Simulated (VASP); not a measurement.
# BaScO3 (Pm-3m) in VASP: single point with PBEsol

Aim: the single point of BaScO3 with PBEsol.

Everything below comes from runs of VASP 6.6.1. Logs are shortened: lines on timing, memory, paths and dates and some standing lists are left out, and cuts for length are marked.

## Step 1: The cell of the first run

The structure is cubic, space group Pm-3m (No. 221). The conventional cell has a = 4.094 Å, b = 4.094 Å, c = 4.094 Å, α = 90.00°, β = 90.00°, γ = 90.00°. Within 3.8 Å of Ba (site symmetry m-3m) lie 12 O at 2.89 Å and 8 Sc at 3.55 Å. Within 2.7 Å of Sc (site symmetry m-3m) lie 6 O at 2.05 Å. O (site symmetry 4/mmm) has 2 Sc at 2.05 Å within 2.7 Å.

## Step 2: Single point, PBEsol

INCAR

```
SYSTEM = BaScO3
PREC     = Accurate       ! precision mode
ENCUT    = 1340           ! plane-wave cutoff, eV
EDIFF    = 1E-6           ! SCF threshold, eV
ISMEAR   = -1             ! smearing method
SIGMA    = 0.1            ! smearing width, eV
LREAL    = .False.        ! projectors in reciprocal space
LASPH    = .True.         ! aspherical terms in the spheres
NELM     = 120            ! most SCF steps
ALGO     = Normal         ! electronic algorithm
ISIF     = 2              ! what is computed and relaxed
LWAVE    = .False.        ! write WAVECAR
LCHARG   = .False.        ! write CHGCAR
GGA      = PS             ! functional
NBANDS   = 28             ! bands
GGA_COMPAT= .False.
```

KPOINTS

```
regular mesh
0
Gamma
  6 6 6
  0 0 0
```

POSCAR

```
BaScO3
1.0
    4.0938927036      0.0000000000      0.0000000000
    0.0000000000      4.0938927036      0.0000000000
    0.0000000000      0.0000000000      4.0938927036
Ba Sc O
1 1 3
Direct
    0.0000000000      0.0000000000      0.0000000000
    0.5000000000      0.5000000000      0.5000000000
    0.5000000000      0.5000000000      0.0000000000
    0.5000000000      0.0000000000      0.5000000000
    0.0000000000      0.5000000000      0.5000000000
```

Potentials or basis: VASP PAW PBE potentials, release 64 (Ba_sv, Sc_sv, O_h).

On the command line:

```console
> cat potpaw_PBE.64/Ba_sv/POTCAR potpaw_PBE.64/Sc_sv/POTCAR potpaw_PBE.64/O_h/POTCAR > POTCAR
> mpirun -np 1 vasp_std > vasp.out
```

OUTCAR:

```text
SYSTEM = BaScO3
   PREC = Accurate
   ENCUT = 1340
   EDIFF = 1E-6
   ISMEAR = -1
   LREAL = .False.
   LASPH = .True.
   NELM = 120
   ISIF = 2
   GGA = PS

 ion  position               nearest neighbor table
   1  0.000  0.000  0.000-   3 2.89   4 2.89   5 2.89   4 2.89   5 2.89   3 2.89   5 2.89   5 2.89
                             3 2.89   4 2.89   4 2.89   3 2.89   2 3.55   2 3.55   2 3.55   2 3.55
   2  0.500  0.500  0.500-   3 2.05   4 2.05   5 2.05   3 2.05   4 2.05   5 2.05   1 3.55   1 3.55
                             1 3.55   1 3.55   1 3.55   1 3.55   1 3.55   1 3.55
   3  0.500  0.500  0.000-   2 2.05   2 2.05   1 2.89   1 2.89   1 2.89   1 2.89
   4  0.500  0.000  0.500-   2 2.05   2 2.05   1 2.89   1 2.89   1 2.89   1 2.89
   5  0.000  0.500  0.500-   2 2.05   2 2.05   1 2.89   1 2.89   1 2.89   1 2.89

  LATTYP: Found a simple cubic cell.
 ALAT       =     4.0938927036

  Lattice vectors:

 A1 = (   4.0938927036,   0.0000000000,   0.0000000000)
 A2 = (   0.0000000000,   4.0938927036,   0.0000000000)
 A3 = (   0.0000000000,   0.0000000000,   4.0938927036)

Analysis of symmetry for initial positions (statically):
=====================================================================
 Subroutine PRICEL returns:
 Original cell was already a primitive cell.

 Routine SETGRP: Setting up the symmetry group for a
 simple cubic supercell.

 Subroutine GETGRP returns: Found 48 space group operations
 (whereof 48 operations were pure point group operations)
 out of a pool of 48 trial point group operations.

The static configuration has the point symmetry O_h .

Analysis of symmetry for dynamics (positions and initial velocities):
=====================================================================
 Subroutine PRICEL returns:
 Original cell was already a primitive cell.

 Routine SETGRP: Setting up the symmetry group for a
 simple cubic supercell.

 Subroutine GETGRP returns: Found 48 space group operations
 (whereof 48 operations were pure point group operations)
 out of a pool of 48 trial point group operations.

The dynamic configuration has the point symmetry O_h .

 Subroutine INISYM returns: Found 48 space group operations
 (whereof 48 operations are pure point group operations),
 and found     1 'primitive' translations

----------------------------------------------------------------------------------------

                                     Primitive cell

  volume of cell :      68.6135

  direct lattice vectors                    reciprocal lattice vectors
     4.093892704  0.000000000  0.000000000     0.244266294  0.000000000  0.000000000
     0.000000000  4.093892704  0.000000000     0.000000000  0.244266294  0.000000000
     0.000000000  0.000000000  4.093892704     0.000000000  0.000000000  0.244266294

  length of vectors
     4.093892704  4.093892704  4.093892704     0.244266294  0.244266294  0.244266294

  position of ions in fractional coordinates (direct lattice)
     0.000000000  0.000000000  0.000000000
     0.500000000  0.500000000  0.500000000
     0.500000000  0.500000000  0.000000000
     0.500000000  0.000000000  0.500000000
     0.000000000  0.500000000  0.500000000

  ion indices of the primitive-cell ions
   primitive index   ion index
                 1           1
                 2           2
                 3           3
                 4           4
                 5           5

----------------------------------------------------------------------------------------

 KPOINTS: regular mesh

Automatic generation of k-mesh.
 Grid dimensions read from file:
 generate k-points for:    6    6    6

 Generating k-lattice:

  Cartesian coordinates                     Fractional coordinates (reciprocal lattice)
     0.040711049  0.000000000  0.000000000     0.166666667  0.000000000  0.000000000
     0.000000000  0.040711049  0.000000000     0.000000000  0.166666667  0.000000000
     0.000000000  0.000000000  0.040711049     0.000000000  0.000000000  0.166666667

  Length of vectors
     0.040711049  0.040711049  0.040711049

  Shift w.r.t. Gamma in fractional coordinates (k-lattice)
     0.000000000  0.000000000  0.000000000

 Subroutine IBZKPT returns following result:
 ===========================================

 Found     20 irreducible k-points:

 Following reciprocal coordinates:
            Coordinates               Weight
  0.000000  0.000000  0.000000      1.000000
  0.166667  0.000000  0.000000      6.000000
  0.333333  0.000000  0.000000      6.000000
  0.500000  0.000000  0.000000      3.000000
  0.166667  0.166667  0.000000     12.000000
  0.333333  0.166667  0.000000     24.000000
[... 12 lines left out ...]
  0.500000  0.500000  0.333333      6.000000
  0.500000  0.500000  0.500000      1.000000
   k-points           NKPTS =     20   k-points in BZ     NKDIM =     20   number of bands    NBANDS=     28
   number of dos      NEDOS =    301   number of ions     NIONS =      5
   total plane-waves  NPLWV = 125000
   dimension x,y,z NGX =    50 NGY =   50 NGZ =   50
   dimension x,y,z NGXF=   100 NGYF=  100 NGZF=  100
   ions per type =               1   1   3
   NGX,Y,Z   is equivalent  to a cutoff of  20.30, 20.30, 20.30 a.u.
   NGXF,Y,Z  is equivalent  to a cutoff of  40.61, 40.61, 40.61 a.u.
 SYSTEM =  BaScO3
   PREC   = accura    normal or accurate (medium, high low for compatibility)
   ISTART =      0    job   : 0-new  1-cont  2-samecut
   ICHARG =      2    charge: 1-file 2-atom 10-const
   ISPIN  =      1    spin polarized calculation?
   LNONCOLLINEAR =      F non collinear calculations
   LSORBIT =      F    spin-orbit coupling
   LASPH  =      T    aspherical Exc in radial PAW
   ENCUT  = 1340.0 eV  98.49 Ry    9.92 a.u.  12.22 12.22 12.22*2*pi/ulx,y,z
   NELM   =    120;   NELMIN=  2; NELMDL= -5     # of ELM steps
   EDIFF  = 0.1E-05   stopping-criterion for ELM
   LREAL  =      F    real-space projection
   EDIFFG = 0.1E-04   stopping-criterion for IOM
   NSW    =      0    number of steps for IOM
   IBRION =     -1    ionic relax: 0-MD 1-quasi-New 2-CG
   NFREE  =      0    steps in history (QN), initial steepest desc. (CG)
   ISIF   =      2    stress and relaxation
   ISYM   =      2    0-nonsym 1-usesym 2-fastsym
   POTIM  = 0.5000    time-step for ionic-motion
   TEBEG  =    0.0;   TEEND  =   0.0 temperature during run
   PSTRESS=    0.0 pullay stress
   NELECT =      39.0000    total number of electrons
   NUPDOWN=      -1.0000    fix difference up-down
   EMIN   =  10.00;   EMAX   =-10.00  energy-range for DOS
   EFERMI =   0.00;   METHOD = LEGACY
   ISMEAR =    -1;   SIGMA  =   0.10  broadening in eV -4-tet -1-fermi 0-gaus
   EFERMI_NEDOS =   21; number of points for ismear=-14 and -15
   IALGO  =     38    algorithm
   IMIX   =      4    mixing-type and parameters
     AMIX     =   0.40;   BMIX     =  1.00
     AMIX_MAG =   1.60;   BMIX_MAG =  1.00
  volume/ion in A,a.u.               =      13.72        92.61
  Fermi-wavevector in a.u.,A,eV,Ry     =   1.356105  2.562666 25.021388  1.839020
  Thomas-Fermi vector in A             =   2.483136
   LORBIT       =      0    0 simple, 1 ext, 2 COOP (PROOUT), +10 PAW based schemes
   GGA     = PS    functional components
   LHFCALC =     F    Hartree Fock is set to
   AEXX    =    0.0000 exact exchange contribution
   IVDW    =     0    specifies the selected vdW correction
   LEPSILON=     F    determine dielectric tensor
   LRPA    =     F    only Hartree local field effects (RPA)
 non-spin polarized calculation
  energy-cutoff  :     1340.00
  volume of cell :       68.61
 maximum number of plane-waves:      7689
 NGX is ok and might be reduce to    50
   NGX = 25   NGY = 25   NGZ = 25

 number of electron      39.0000003 magnetization

 Free energy of the ion-electron system (eV)
  ---------------------------------------------------
  ext. energy  EPLUGINS =         0.00000000
  ---------------------------------------------------
  free energy    TOTEN  =       -38.60115816 eV

  energy without entropy =      -38.44963885  energy(sigma->0) =      -38.52539851

 E-fermi :   2.3533     XC(G=0): -11.1296

 val. band max:        2.3377738062   @ k =   0.5000   0.5000   0.3333
 cond. band min:       2.3596411910   @ k =   0.5000   0.3333   0.1667
 fundamental gap:      0.0218673847
 Fermi energy:         2.3533489344

 k-point     1 :       0.0000    0.0000    0.0000
  band No.  band energies     occupation
      1     -43.5602      2.00000
      2     -22.4439      2.00000
      3     -22.4439      2.00000
      4     -22.4439      2.00000
      5     -22.3362      2.00000
      6     -13.8003      2.00000
[... 20 lines left out ...]
     27      10.0159      0.00000
     28      10.0159      0.00000

 k-point     2 :       0.1667    0.0000    0.0000
  band No.  band energies     occupation
      1     -43.5595      2.00000
      2     -22.5507      2.00000
      3     -22.4426      2.00000
      4     -22.4426      2.00000
      5     -22.2562      2.00000
      6     -13.8053      2.00000
[... 20 lines left out ...]
     27      10.0181      0.00000
     28      10.6012      0.00000

 k-point     3 :       0.3333    0.0000    0.0000
  band No.  band energies     occupation
      1     -43.5580      2.00000
      2     -22.6830      2.00000
      3     -22.4398      2.00000
      4     -22.4398      2.00000
      5     -22.1740      2.00000
      6     -13.9107      2.00000
[... 20 lines left out ...]
     27      10.7235      0.00000
     28      10.9798      0.00000

 k-point     4 :       0.5000    0.0000    0.0000
  band No.  band energies     occupation
      1     -43.5572      2.00000
      2     -22.7385      2.00000
      3     -22.4384      2.00000
      4     -22.4384      2.00000
      5     -22.1420      2.00000
      6     -13.9812      2.00000
[... 20 lines left out ...]
     27      10.4686      0.00000
     28      11.5346      0.00000

 k-point     5 :       0.1667    0.1667    0.0000
  band No.  band energies     occupation
      1     -43.5587      2.00000
      2     -22.5673      2.00000
      3     -22.4916      2.00000
      4     -22.4412      2.00000
      5     -22.2187      2.00000
      6     -13.7630      2.00000
[... 20 lines left out ...]
     27      10.4285      0.00000
     28      10.8614      0.00000

 k-point     6 :       0.3333    0.1667    0.0000
  band No.  band energies     occupation
      1     -43.5572      2.00000
      2     -22.6632      2.00000
      3     -22.4953      2.00000
      4     -22.4385      2.00000
      5     -22.1721      2.00000
      6     -13.7964      2.00000
[... 339 lines left out ...]
      5     -22.1679      2.00000
      6     -13.1578      2.00000
[... 20 lines left out ...]
     27      11.3836      0.00000
     28      11.3836      0.00000

 k-point    18 :       0.5000    0.3333    0.3333
  band No.  band energies     occupation
      1     -43.5528      2.00000
      2     -22.6327      2.00000
      3     -22.5790      2.00000
      4     -22.5770      2.00000
      5     -22.1660      2.00000
      6     -13.0686      2.00000
[... 20 lines left out ...]
     27      11.3122      0.00000
     28      12.1273      0.00000

 k-point    19 :       0.5000    0.5000    0.3333
  band No.  band energies     occupation
      1     -43.5520      2.00000
      2     -22.6237      2.00000
      3     -22.6237      2.00000
      4     -22.5761      2.00000
      5     -22.1606      2.00000
      6     -12.9256      2.00000
[... 20 lines left out ...]
     27      11.6275      0.00000
     28      12.5194      0.00000

 k-point    20 :       0.5000    0.5000    0.5000
  band No.  band energies     occupation
      1     -43.5513      2.00000
      2     -22.6216      2.00000
      3     -22.6216      2.00000
      4     -22.6216      2.00000
      5     -22.1479      2.00000
      6     -12.7233      2.00000
[... 20 lines left out ...]
     27      12.3827      0.00000
     28      12.3827      0.00000

------------------------ aborting loop because EDIFF is reached ----------------------------------------

  FORCE on cell =-STRESS in cart. coord.  units (eV):
  Direction    XX          YY          ZZ          XY          YZ          ZX
  --------------------------------------------------------------------------------------
  -------------------------------------------------------------------------------------
  Total        2.8312063      2.8312063      2.8312063      0.0000000     -0.0000000      0.0000000
  in kB       66.1108481     66.1108481     66.1108481      0.0000000     -0.0000000      0.0000000
  external PRESSURE =      66.1108481 kB  Pullay stress =       0.0000000 kB

 VOLUME and BASIS-vectors are now :
 -----------------------------------------------------------------------------
  energy-cutoff  :     1340.00
  volume of cell :       68.61
      direct lattice vectors                 reciprocal lattice vectors
     4.093892704  0.000000000  0.000000000     0.244266294  0.000000000  0.000000000
     0.000000000  4.093892704  0.000000000     0.000000000  0.244266294  0.000000000
     0.000000000  0.000000000  4.093892704     0.000000000  0.000000000  0.244266294

 POSITION                                       TOTAL-FORCE (eV/Angst)
 -----------------------------------------------------------------------------------
      0.00000      0.00000      0.00000         0.000000      0.000000      0.000000
      2.04695      2.04695      2.04695         0.000000      0.000000      0.000000
      2.04695      2.04695      0.00000         0.000000      0.000000      0.000000
      2.04695      0.00000      2.04695         0.000000      0.000000      0.000000
      0.00000      2.04695      2.04695         0.000000      0.000000      0.000000
 -----------------------------------------------------------------------------------
    total drift:                                0.000000     -0.000000      0.000000

  FREE ENERGIE OF THE ION-ELECTRON SYSTEM (eV)
  ---------------------------------------------------
  free  energy   TOTEN  =       -38.6011581648 eV

  energy  without entropy=      -38.4496388503  energy(sigma->0) =      -38.52539851
```

Run time: 4.3 min. Hardware: 1 thread of Intel Xeon Platinum 8259CL at 2.50GHz (Skylake/Cascade Lake), shared host; peak memory 0.47 GiB.

What came out:

- Free energy: -38.6012 eV
- Pressure: 6.6 GPa
- Band gap on the k mesh: zero (an odd number of electrons rules out a gap without spin polarisation)

Levels at points of the mesh, in eV from the Fermi level:
```
           k point  band 16  band 17  band 18  band 19  band 20  band 21  band 22  band 23
(0.00, 0.00, 0.00)    -0.75    -0.75     0.25     0.25     0.25     4.55     4.55     4.55
(0.50, 0.00, 0.00)    -1.52    -1.21    -1.21    -0.11    -0.11     5.04     6.54     6.54
(0.50, 0.50, 0.00)    -1.99    -0.68    -0.61    -0.61     0.16     6.50     6.50     7.04
(0.50, 0.50, 0.50)    -1.86    -1.86     0.24     0.24     0.24     6.72     6.72     6.72
```

Caveat: the cell stands under pressure; the PAW data sets were made with another functional, which shifts forces and pressure a little; spin-orbit coupling is left out, which moves the levels of the heavy elements; an odd number of electrons without spin polarisation forces a metal; a magnetic or distorted state may lie lower.

The gap in the log of VASP goes by the Fermi energy; the results here count the filled bands.